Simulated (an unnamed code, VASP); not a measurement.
# Cross-check of Te2Mo between VASP and the unnamed code

Aim: how closely do two programs agree when they are given the same cell, functional and k mesh? The cell is taken from a series of runs on this material, whose earlier steps may have relaxed, scaled, displaced or heated it; both programs get it as it stands.

Program: the unnamed code. Level of theory: plane waves, with VASP 6.6.1 beside it; dielectric response at PBEsol and dielectric response at PBE. Results are calculated unless marked as measured.

**1. The starting structure**

Symmetry: P6_3/mmc, No. 194, hexagonal system. The conventional cell has a = 3.518 Å, b = 3.518 Å, c = 13.974 Å, α = 90.00°, β = 90.00°, γ = 120.00°. Nearest to Te lie 3 Mo at 2.72 Å. Nearest to Mo lie 6 Te at 2.72 Å. Farther neighbours and most contacts between anions are not listed.

Structure file:

```cif
data_structure
_symmetry_space_group_name_H-M 'P 1'
_symmetry_Int_Tables_number 1
_cell_length_a 3.5182
_cell_length_b 3.5182
_cell_length_c 13.9736
_cell_angle_alpha 90.000
_cell_angle_beta 90.000
_cell_angle_gamma 120.000
_cell_volume 149.79
loop_
_atom_site_label
_atom_site_type_symbol
_atom_site_fract_x
_atom_site_fract_y
_atom_site_fract_z
_atom_site_occupancy
Te1 Te 0.66667 0.33333 0.37900 1
Te2 Te 0.33333 0.66667 0.87900 1
Te3 Te 0.66667 0.33333 0.12100 1
Te4 Te 0.33333 0.66667 0.62100 1
Mo5 Mo 0.66667 0.33333 0.75000 1
Mo6 Mo 0.33333 0.66667 0.25000 1
```

**2. VASP: dielectric response, PBEsol**

The response to a field tests empty states and converges slowly with the mesh.

Lines of VASP's logs that name or quote its potential files are left out.

INCAR

```
SYSTEM = Te2Mo
PREC = Accurate
ENCUT = 400
EDIFF = 1E-08
NELM = 100
ISMEAR = 0
SIGMA = 0.01
LREAL = .FALSE.
ALGO = Normal
GGA = PS
NBANDS = 32
LASPH = .TRUE.
LORBIT = 11
LWAVE = .FALSE.
LCHARG = .FALSE.
KPAR = 2
ISIF = 2
LEPSILON = .TRUE.
```

POSCAR

```
Te2Mo
1.0
    3.5182000000      0.0000000000      0.0000000000
   -1.7591000000      3.0468505756      0.0000000000
    0.0000000000      0.0000000000     13.9736000000
Te Mo
4 2
Direct
    0.6666666667      0.3333333333      0.3790000000
    0.3333333333      0.6666666667      0.8790000000
    0.6666666667      0.3333333333      0.1210000000
    0.3333333333      0.6666666667      0.6210000000
    0.6666666667      0.3333333333      0.7500000000
    0.3333333333      0.6666666667      0.2500000000
```

KPOINTS

```
Automatic mesh
0
Gamma
7 7 2
0 0 0
```

PAW data sets: Te and Mo_sv (PBE family, release 64).

On the command line:

```
mpirun -np 2 vasp_std
```

Numbers of over 12 decimals in the logs are rounded to 6 here.

Log:

```text
[banner, memory and clock lines left out]
running    2 mpi-ranks, on    1 nodes
 distrk:  each k-point on    1 cores,    2 groups
 distr:  one band on    1 cores,    1 groups

 POSCAR found type information on POSCAR TeMo
 POSCAR found :  2 types and       6 ions
|                                                                             |
|               ----> ADVICE to this user running VASP <----                  |
|                                                                             |
|     You enforced a specific xc type in the INCAR file but a different       |
|     [... a line on the potential file left out ...]
|     I HOPE YOU KNOW WHAT YOU ARE DOING!                                     |
|                                                                             |

 LDA part: xc-table for (Slater+PW92), standard interpolation
 POSCAR, INCAR and KPOINTS ok, starting setup
 FFT: planning ... GRIDC
 FFT: planning ... GRID_SOFT
 FFT: planning ... GRID
 WAVECAR not read
 entering main loop
       N       E                     dE             d eps       ncg     rms          rms(c)
DAV:   1     0.334695666493E+03    0.33470E+03   -0.24306E+04  1248   0.119E+03
DAV:   2    -0.210310928659E+02   -0.35573E+03   -0.34727E+03  1296   0.307E+02
DAV:   3    -0.404019156004E+02   -0.19371E+02   -0.19150E+02  1280   0.604E+01
DAV:   4    -0.408597631836E+02   -0.45785E+00   -0.45686E+00  1264   0.944E+00
DAV:   5    -0.408725573000E+02   -0.12794E-01   -0.12791E-01  1384   0.156E+00    0.228E+01
DAV:   6    -0.399542751862E+02    0.91828E+00   -0.91688E+00  1136   0.152E+01    0.914E+00
DAV:   7    -0.398380686455E+02    0.11621E+00   -0.80951E+00  1088   0.120E+01    0.648E+00
DAV:   8    -0.393948762563E+02    0.44319E+00   -0.16185E+00  1208   0.598E+00    0.322E+00
DAV:   9    -0.393936501212E+02    0.12261E-02   -0.25182E-01  1328   0.225E+00    0.130E+00
DAV:  10    -0.393861591147E+02    0.74910E-02   -0.49861E-02  1232   0.116E+00    0.336E-01
DAV:  11    -0.393863301415E+02   -0.17103E-03   -0.26940E-03  1264   0.254E-01    0.274E-01
DAV:  12    -0.393862558398E+02    0.74302E-04   -0.27485E-04  1248   0.832E-02    0.179E-01
DAV:  13    -0.393862120295E+02    0.43810E-04   -0.12145E-04  1328   0.576E-02    0.871E-02
DAV:  14    -0.393862096799E+02    0.23496E-05   -0.95440E-06  1320   0.130E-02    0.582E-02
DAV:  15    -0.393862078307E+02    0.18492E-05   -0.25208E-06  1240   0.830E-03    0.285E-02
DAV:  16    -0.393862067072E+02    0.11235E-05   -0.22929E-06  1272   0.680E-03    0.154E-02
DAV:  17    -0.393862064815E+02    0.22575E-06   -0.54859E-07  1240   0.330E-03    0.214E-03
DAV:  18    -0.393862064606E+02    0.20920E-07   -0.71046E-08  1216   0.113E-03    0.872E-04
DAV:  19    -0.393862064722E+02   -0.11595E-07   -0.17484E-08   744   0.676E-04    0.868E-04
DAV:  20    -0.393862064769E+02   -0.47066E-08   -0.33224E-09   664   0.266E-04
   1 F= -.39386206E+02 E0= -.39386206E+02  d E =0.000000E+00
 Linear response reoptimize wavefunctions to high precision
DAV:   1    -0.393862064817E+02   -0.48785E-08   -0.60958E-10   680   0.102E-04
DAV:   2    -0.393862064817E+02    0.66393E-10   -0.17837E-10   648   0.495E-05
 Linear response G [H, r] |phi>, progress :
  Direction:   1
       N       E                     dE             d eps       ncg     rms
RMM:   1    -0.281682083523E+03   -0.28168E+03    0.60131E+02  1754   0.217E+02
RMM:   2    -0.259066509558E+03    0.22616E+02   -0.14755E+02  1652   0.493E+01
RMM:   3    -0.261201100647E+03   -0.21346E+01   -0.14751E+01  1942   0.131E+01
RMM:   4    -0.261353556927E+03   -0.15246E+00   -0.13947E+00  2012   0.325E+00
RMM:   5    -0.261394358108E+03   -0.40801E-01   -0.13747E-01  2081   0.100E+00
RMM:   6    -0.261397364161E+03   -0.30061E-02   -0.16287E-02  2128   0.340E-01
RMM:   7    -0.261397003738E+03    0.36042E-03   -0.35144E-03  2177   0.815E-02
RMM:   8    -0.261397833492E+03   -0.82975E-03   -0.14408E-02  2245   0.294E-02
RMM:   9    -0.261397708401E+03    0.12509E-03    0.45726E-03  2287   0.130E-02
RMM:  10    -0.261397797677E+03   -0.89276E-04   -0.38126E-03  2218   0.622E-03
RMM:  11    -0.261397758185E+03    0.39492E-04    0.63302E-04  2159   0.363E-03
RMM:  12    -0.261397743997E+03    0.14188E-04   -0.14178E-03  2138   0.263E-03
RMM:  13    -0.261397745518E+03   -0.15211E-05   -0.71696E-05  2012   0.214E-03
RMM:  14    -0.261397759154E+03   -0.13636E-04   -0.11106E-03  1956   0.192E-03
RMM:  15    -0.261397750586E+03    0.85676E-05   -0.33748E-04  1862   0.183E-03
RMM:  16    -0.261397755154E+03   -0.45675E-05   -0.74404E-04  1818   0.177E-03
RMM:  17    -0.261397754480E+03    0.67412E-06   -0.47023E-04  1789   0.176E-03
 Linear response G [H, r] |phi>, progress :
  Direction:   2
       N       E                     dE             d eps       ncg     rms
RMM:   1    -0.281330140111E+03   -0.28133E+03    0.48736E+02  1756   0.217E+02
[...]
RMM:  14    -0.270122127127E+03    0.29027E-04   -0.30638E-03  1704   0.240E-03
RMM:  15    -0.270122154992E+03   -0.27865E-04   -0.41165E-03  1647   0.237E-03
 Linear response to external field (no local field effect), progress :
  Direction:   1
       N       E                     dE             d eps       ncg     rms          rms(c)
RMM:   1    -0.706261466517E+01   -0.70626E+01   -0.45481E+01  2361   0.878E+00
[...]
RMM:   3    -0.563561082931E+01   -0.64187E-02   -0.33376E-02  1719   0.342E-01
RMM:   4    -0.563604999930E+01   -0.43917E-03   -0.30792E-03  1784   0.861E-02
RMM:   5    -0.563607717919E+01   -0.27180E-04   -0.18811E-04  1818   0.216E-02
RMM:   6    -0.563608041119E+01   -0.32320E-05   -0.20020E-05  1787   0.619E-03
RMM:   7    -0.563608057438E+01   -0.16319E-06   -0.69562E-06  1638   0.167E-03
RMM:   8    -0.563608057459E+01   -0.20979E-09    0.72204E-06  1394   0.567E-04
RMM:   9    -0.563608056770E+01    0.68902E-08    0.62038E-07  1110   0.279E-04
RMM:  10    -0.563608056953E+01   -0.18291E-08    0.96552E-07  1007   0.197E-04
RMM:  11    -0.563608055650E+01    0.13031E-07    0.38838E-07   872   0.177E-04
RMM:  12    -0.563608055643E+01    0.73070E-10    0.12207E-06   811   0.173E-04
RMM:  13    -0.563608055682E+01   -0.39083E-09    0.76911E-07   790   0.172E-04
RMM:  14    -0.563608055661E+01    0.20559E-09    0.44404E-07   785   0.172E-04
 change of polarisation eV/A/(eV/A) component  3 :     0.000     0.000    11.272
 dielectric tensor                  component  3 :     0.000     0.000    14.617
 Linear response to external field, progress :
  Direction:   1
       N       E                     dE             d eps       ncg     rms          rms(c)
RMM:   1    -0.729422429567E+01   -0.72942E+01   -0.46647E+01  4602   0.884E+00
RMM:   2    -0.825034180250E+01   -0.95612E+00   -0.57432E-01  3468   0.167E+00    0.540E+00
RMM:   3    -0.804114406039E+01    0.20920E+00   -0.26523E-01  3392   0.256E+00    0.291E+00
RMM:   4    -0.823815034705E+01   -0.19701E+00   -0.21301E-01  3375   0.252E+00    0.494E-01
RMM:   5    -0.828869073079E+01   -0.50540E-01    0.52057E-03  3426   0.666E-01    0.110E-01
RMM:   6    -0.829517813551E+01   -0.64874E-02   -0.15118E-02  3490   0.186E-01    0.576E-02
RMM:   7    -0.829473109676E+01    0.44704E-03    0.18022E-04  3426   0.752E-02    0.190E-02
RMM:   8    -0.829614352644E+01   -0.14124E-02    0.87860E-05  3603   0.321E-02    0.571E-03
RMM:   9    -0.829646582835E+01   -0.32230E-03   -0.27713E-04  3803   0.936E-03    0.259E-03
RMM:  10    -0.829641514101E+01    0.50687E-04    0.77828E-05  3735   0.289E-03    0.882E-04
RMM:  11    -0.829640986335E+01    0.52777E-05   -0.12999E-05  3768   0.106E-03    0.240E-04
RMM:  12    -0.829641212319E+01   -0.22598E-05    0.57101E-06  3776   0.405E-04    0.565E-05
RMM:  13    -0.829641088697E+01    0.12362E-05    0.76643E-06  3349   0.204E-04    0.232E-05
RMM:  14    -0.829640931681E+01    0.15702E-05    0.96979E-06  2001   0.136E-04    0.606E-06
 change of polarisation eV/A/(eV/A) component  1 :    15.722    -0.330     0.000
 dielectric tensor                  component  1 :    19.993    -0.398     0.000
 Linear response to external field, progress :
  Direction:   2
       N       E                     dE             d eps       ncg     rms          rms(c)
RMM:   1    -0.732027441656E+01   -0.73203E+01   -0.46908E+01  4669   0.885E+00
RMM:   2    -0.825299059094E+01   -0.93272E+00   -0.57794E-01  3465   0.167E+00    0.540E+00
RMM:   3    -0.803923545416E+01    0.21376E+00   -0.23118E-01  3344   0.255E+00    0.291E+00
RMM:   4    -0.823739869941E+01   -0.19816E+00   -0.20787E-01  3341   0.253E+00    0.499E-01
RMM:   5    -0.827924738295E+01   -0.41849E-01    0.42925E-02  3422   0.678E-01    0.203E-01
RMM:   6    -0.829694733437E+01   -0.17700E-01   -0.39320E-02  3435   0.243E-01    0.593E-02
RMM:   7    -0.829530348080E+01    0.16439E-02   -0.57601E-03  3726   0.827E-02    0.250E-02
RMM:   8    -0.829540573270E+01   -0.10225E-03    0.39336E-03  3476   0.313E-02    0.120E-02
RMM:   9    -0.829624252564E+01   -0.83679E-03   -0.78231E-04  3512   0.133E-02    0.569E-03
RMM:  10    -0.829647951291E+01   -0.23699E-03   -0.73155E-04  3593   0.618E-03    0.228E-03
RMM:  11    -0.829639456889E+01    0.84944E-04    0.85232E-05  3681   0.238E-03    0.591E-04
RMM:  12    -0.829639510131E+01   -0.53242E-06    0.57252E-05  3775   0.849E-04    0.181E-04
RMM:  13    -0.829640653314E+01   -0.11432E-04    0.17236E-05  3762   0.318E-04    0.834E-05
RMM:  14    -0.829640930407E+01   -0.27709E-05    0.17885E-06  3074   0.186E-04    0.360E-05
RMM:  15    -0.829640621287E+01    0.30912E-05    0.79228E-06  2004   0.132E-04    0.867E-06
 change of polarisation eV/A/(eV/A) component  2 :    -0.330    15.722    -0.000
 dielectric tensor                  component  2 :    -0.399    19.993    -0.000
 Linear response to external field, progress :
  Direction:   3
       N       E                     dE             d eps       ncg     rms          rms(c)
RMM:   1    -0.506792821902E+01   -0.50679E+01   -0.27153E+01  2203   0.820E+00
RMM:   2    -0.562918533792E+01   -0.56126E+00   -0.30422E-01  1668   0.153E+00    0.863E+00
RMM:   3    -0.431975644906E+01    0.13094E+01   -0.38224E+00  1669   0.487E+00    0.537E+00
RMM:   4    -0.438864390911E+01   -0.68887E-01   -0.91014E-01  1824   0.197E+00    0.269E+00
RMM:   5    -0.444686582437E+01   -0.58222E-01   -0.14865E-01  1553   0.124E+00    0.403E-01
RMM:   6    -0.444143936898E+01    0.54265E-02   -0.25986E-02  1629   0.487E-01    0.202E-01
RMM:   7    -0.445092218662E+01   -0.94828E-02   -0.23923E-03  1729   0.146E-01    0.460E-02
RMM:   8    -0.445000152950E+01    0.92066E-03   -0.31988E-04  1692   0.467E-02    0.189E-02
RMM:   9    -0.445109671412E+01   -0.10952E-02   -0.15696E-04  1701   0.284E-02    0.132E-02
RMM:  10    -0.445101861418E+01    0.78100E-04   -0.81383E-06  1731   0.142E-02    0.373E-03
RMM:  11    -0.445105684580E+01   -0.38232E-04    0.76593E-05  1822   0.395E-03    0.159E-03
RMM:  12    -0.445107393430E+01   -0.17088E-04    0.44731E-05  1824   0.149E-03    0.850E-04
RMM:  13    -0.445106650162E+01    0.74327E-05   -0.40543E-05  1929   0.689E-04    0.693E-04
RMM:  14    -0.445106444382E+01    0.20578E-05    0.60200E-06  1813   0.311E-04    0.217E-04
RMM:  15    -0.445106314503E+01    0.12988E-05   -0.73778E-07  1485   0.190E-04    0.144E-04
RMM:  16    -0.445106366882E+01   -0.52379E-06   -0.17383E-05   928   0.149E-04    0.611E-05
RMM:  17    -0.445106187973E+01    0.17891E-05   -0.83588E-06   872   0.148E-04    0.125E-05
RMM:  18    -0.445106222699E+01   -0.34727E-06   -0.16016E-05   703   0.144E-04    0.107E-05
RMM:  19    -0.445106206549E+01    0.16151E-06   -0.13595E-05   666   0.144E-04    0.610E-06
 change of polarisation eV/A/(eV/A) component  3 :     0.000     0.000     8.507
 dielectric tensor                  component  3 :     0.000     0.000    11.277
 Born effective charges drift removed
```

Parts of OUTCAR (step 2):

```text
ion  position               nearest neighbor table
   1  0.667  0.333  0.379-   6 2.72   6 2.72   6 2.72   3 3.61
   2  0.333  0.667  0.879-   5 2.72   5 2.72   5 2.72   4 3.61
   3  0.667  0.333  0.121-   6 2.72   6 2.72   6 2.72   1 3.61
   4  0.333  0.667  0.621-   5 2.72   5 2.72   5 2.72   2 3.61
   5  0.667  0.333  0.750-   2 2.72   4 2.72   2 2.72   4 2.72   2 2.72   4 2.72
   6  0.333  0.667  0.250-   1 2.72   3 2.72   1 2.72   3 2.72   1 2.72   3 2.72

  LATTYP: Found a hexagonal cell.
 ALAT       =     3.5182000000
 C/A-ratio  =     3.9718037633

 Subroutine GETGRP returns: Found 24 space group operations
 (whereof 12 operations were pure point group operations)

The static configuration has the point symmetry D_3d.
 The point group associated with its full space group is D_6h.

 Found     16 irreducible k-points:

   k-points           NKPTS =     16   k-points in BZ     NKDIM =     16   number of bands    NBANDS=     32

   dimension x,y,z NGX =    24 NGY =   24 NGZ =   96
   dimension x,y,z NGXF=    48 NGYF=   48 NGZF=  192

   ENCUT  =  400.0 eV  29.40 Ry    5.42 a.u.   5.74  5.74 22.79*2*pi/ulx,y,z

   NELECT =      52.0000    total number of electrons

 k-points in reciprocal lattice and weights: Automatic mesh
   0.00000000  0.00000000  0.00000000       0.010
   0.14285714 -0.00000000  0.00000000       0.061
   0.28571429  0.00000000  0.00000000       0.061
   0.42857143  0.00000000  0.00000000       0.061
   0.14285714  0.14285714  0.00000000       0.061
   0.28571429  0.14285714  0.00000000       0.122
   0.42857143  0.14285714  0.00000000       0.061
   0.28571429  0.28571429  0.00000000       0.061
   0.00000000  0.00000000  0.50000000       0.010
[...]
0.42857143  0.14285714  0.50000000       0.061
   0.28571429  0.28571429  0.50000000       0.061

 average (electrostatic) potential at core
       1 -86.0291       2 -86.0291       3 -86.0291       4 -86.0291       5 -73.2983
       6 -73.2983

  Total       -1.2982908     -1.2982908     -0.6349892      0.0000000     -0.0000000      0.0000000
  in kB      -13.8868129    -13.8868129     -6.7919882      0.0000000     -0.0000000      0.0000000
  external PRESSURE =     -11.5218714 kB  Pullay stress =       0.0000000 kB

  energy-cutoff  :      400.00
  volume of cell :      149.79
      direct lattice vectors                 reciprocal lattice vectors
     3.518200000  0.000000000  0.000000000     0.284236257  0.164103880  0.000000000
    -1.759100000  3.046850576  0.000000000     0.000000000  0.328207759  0.000000000
     0.000000000  0.000000000 13.973600000     0.000000000  0.000000000  0.071563520

 POSITION                                       TOTAL-FORCE (eV/Angst)
 -----------------------------------------------------------------------------------
      1.75910      1.01562      5.29599        -0.000000     -0.000000     -0.059518
     -0.00000      2.03123     12.28279         0.000000     -0.000000     -0.059518
      1.75910      1.01562      1.69081        -0.000000     -0.000000      0.059518
     -0.00000      2.03123      8.67761         0.000000     -0.000000      0.059518
      1.75910      1.01562     10.48020         0.000000     -0.000000     -0.000000
     -0.00000      2.03123      3.49340        -0.000000      0.000000     -0.000000
 -----------------------------------------------------------------------------------
    total drift:                               -0.000000      0.000000     -0.000000

 MACROSCOPIC STATIC DIELECTRIC TENSOR (including local field effects in DFT)
 ------------------------------------------------------
          19.992804     0.000000     0.000000
           0.000000    19.992804    -0.000000
           0.000000     0.000000    11.277167
 ------------------------------------------------------

 PIEZOELECTRIC TENSOR (including local field effects)  for field in x, y, z        (C/m^2)
          XX          YY          ZZ          XY          YZ          ZX
  --------------------------------------------------------------------------------
  x     0.00000     0.00000     0.00000     0.00000     0.00000     0.00000
  y     0.00000     0.00000     0.00000     0.00000     0.00000     0.00000
  z     0.00000     0.00000     0.00000     0.00000     0.00000     0.00000

 BORN EFFECTIVE CHARGES (including local field effects) (in |e|, cummulative output)
 ---------------------------------------------------------------------------------
 ion    1
    1     1.60673     0.00000     0.00000
    2     0.00000     1.60673     0.00000
    3    -0.00000     0.00000     0.88409
 ion    2
    1     1.60673     0.00000     0.00000
    2     0.00000     1.60673     0.00000
    3    -0.00000    -0.00000     0.88409
 ion    3
    1     1.60673     0.00000     0.00000
    2     0.00000     1.60673     0.00000
    3    -0.00000    -0.00000     0.88409
 ion    4
    1     1.60673     0.00000     0.00000
    2     0.00000     1.60673     0.00000
    3    -0.00000    -0.00000     0.88409
 ion    5
    1    -3.21346     0.00000     0.00000
    2     0.00000    -3.21346    -0.00000
    3    -0.00000     0.00000    -1.76819
 ion    6
    1    -3.21346     0.00000     0.00000
    2     0.00000    -3.21346    -0.00000
    3     0.00000     0.00000    -1.76819
```

Energies printed during the response cycles are not total energies of the cell. The dielectric response converges more slowly with the mesh than energies do, so tensor and charges may still move on a finer one.

(Continued in part 2 of 2.)

[Lines on the potential files, build, host, timing and source positions are cut from VASP's logs without a mark.]

[Logs are printed without paths, hosts, clocks, repeated set-up lines and the standing remarks that a program may print on its own settings, such as how far it seeks lower states.]

[Hosts, paths, dates, database ids (printed as entryN), source tags and the programs' standing remarks are cut or masked in the printed files.]
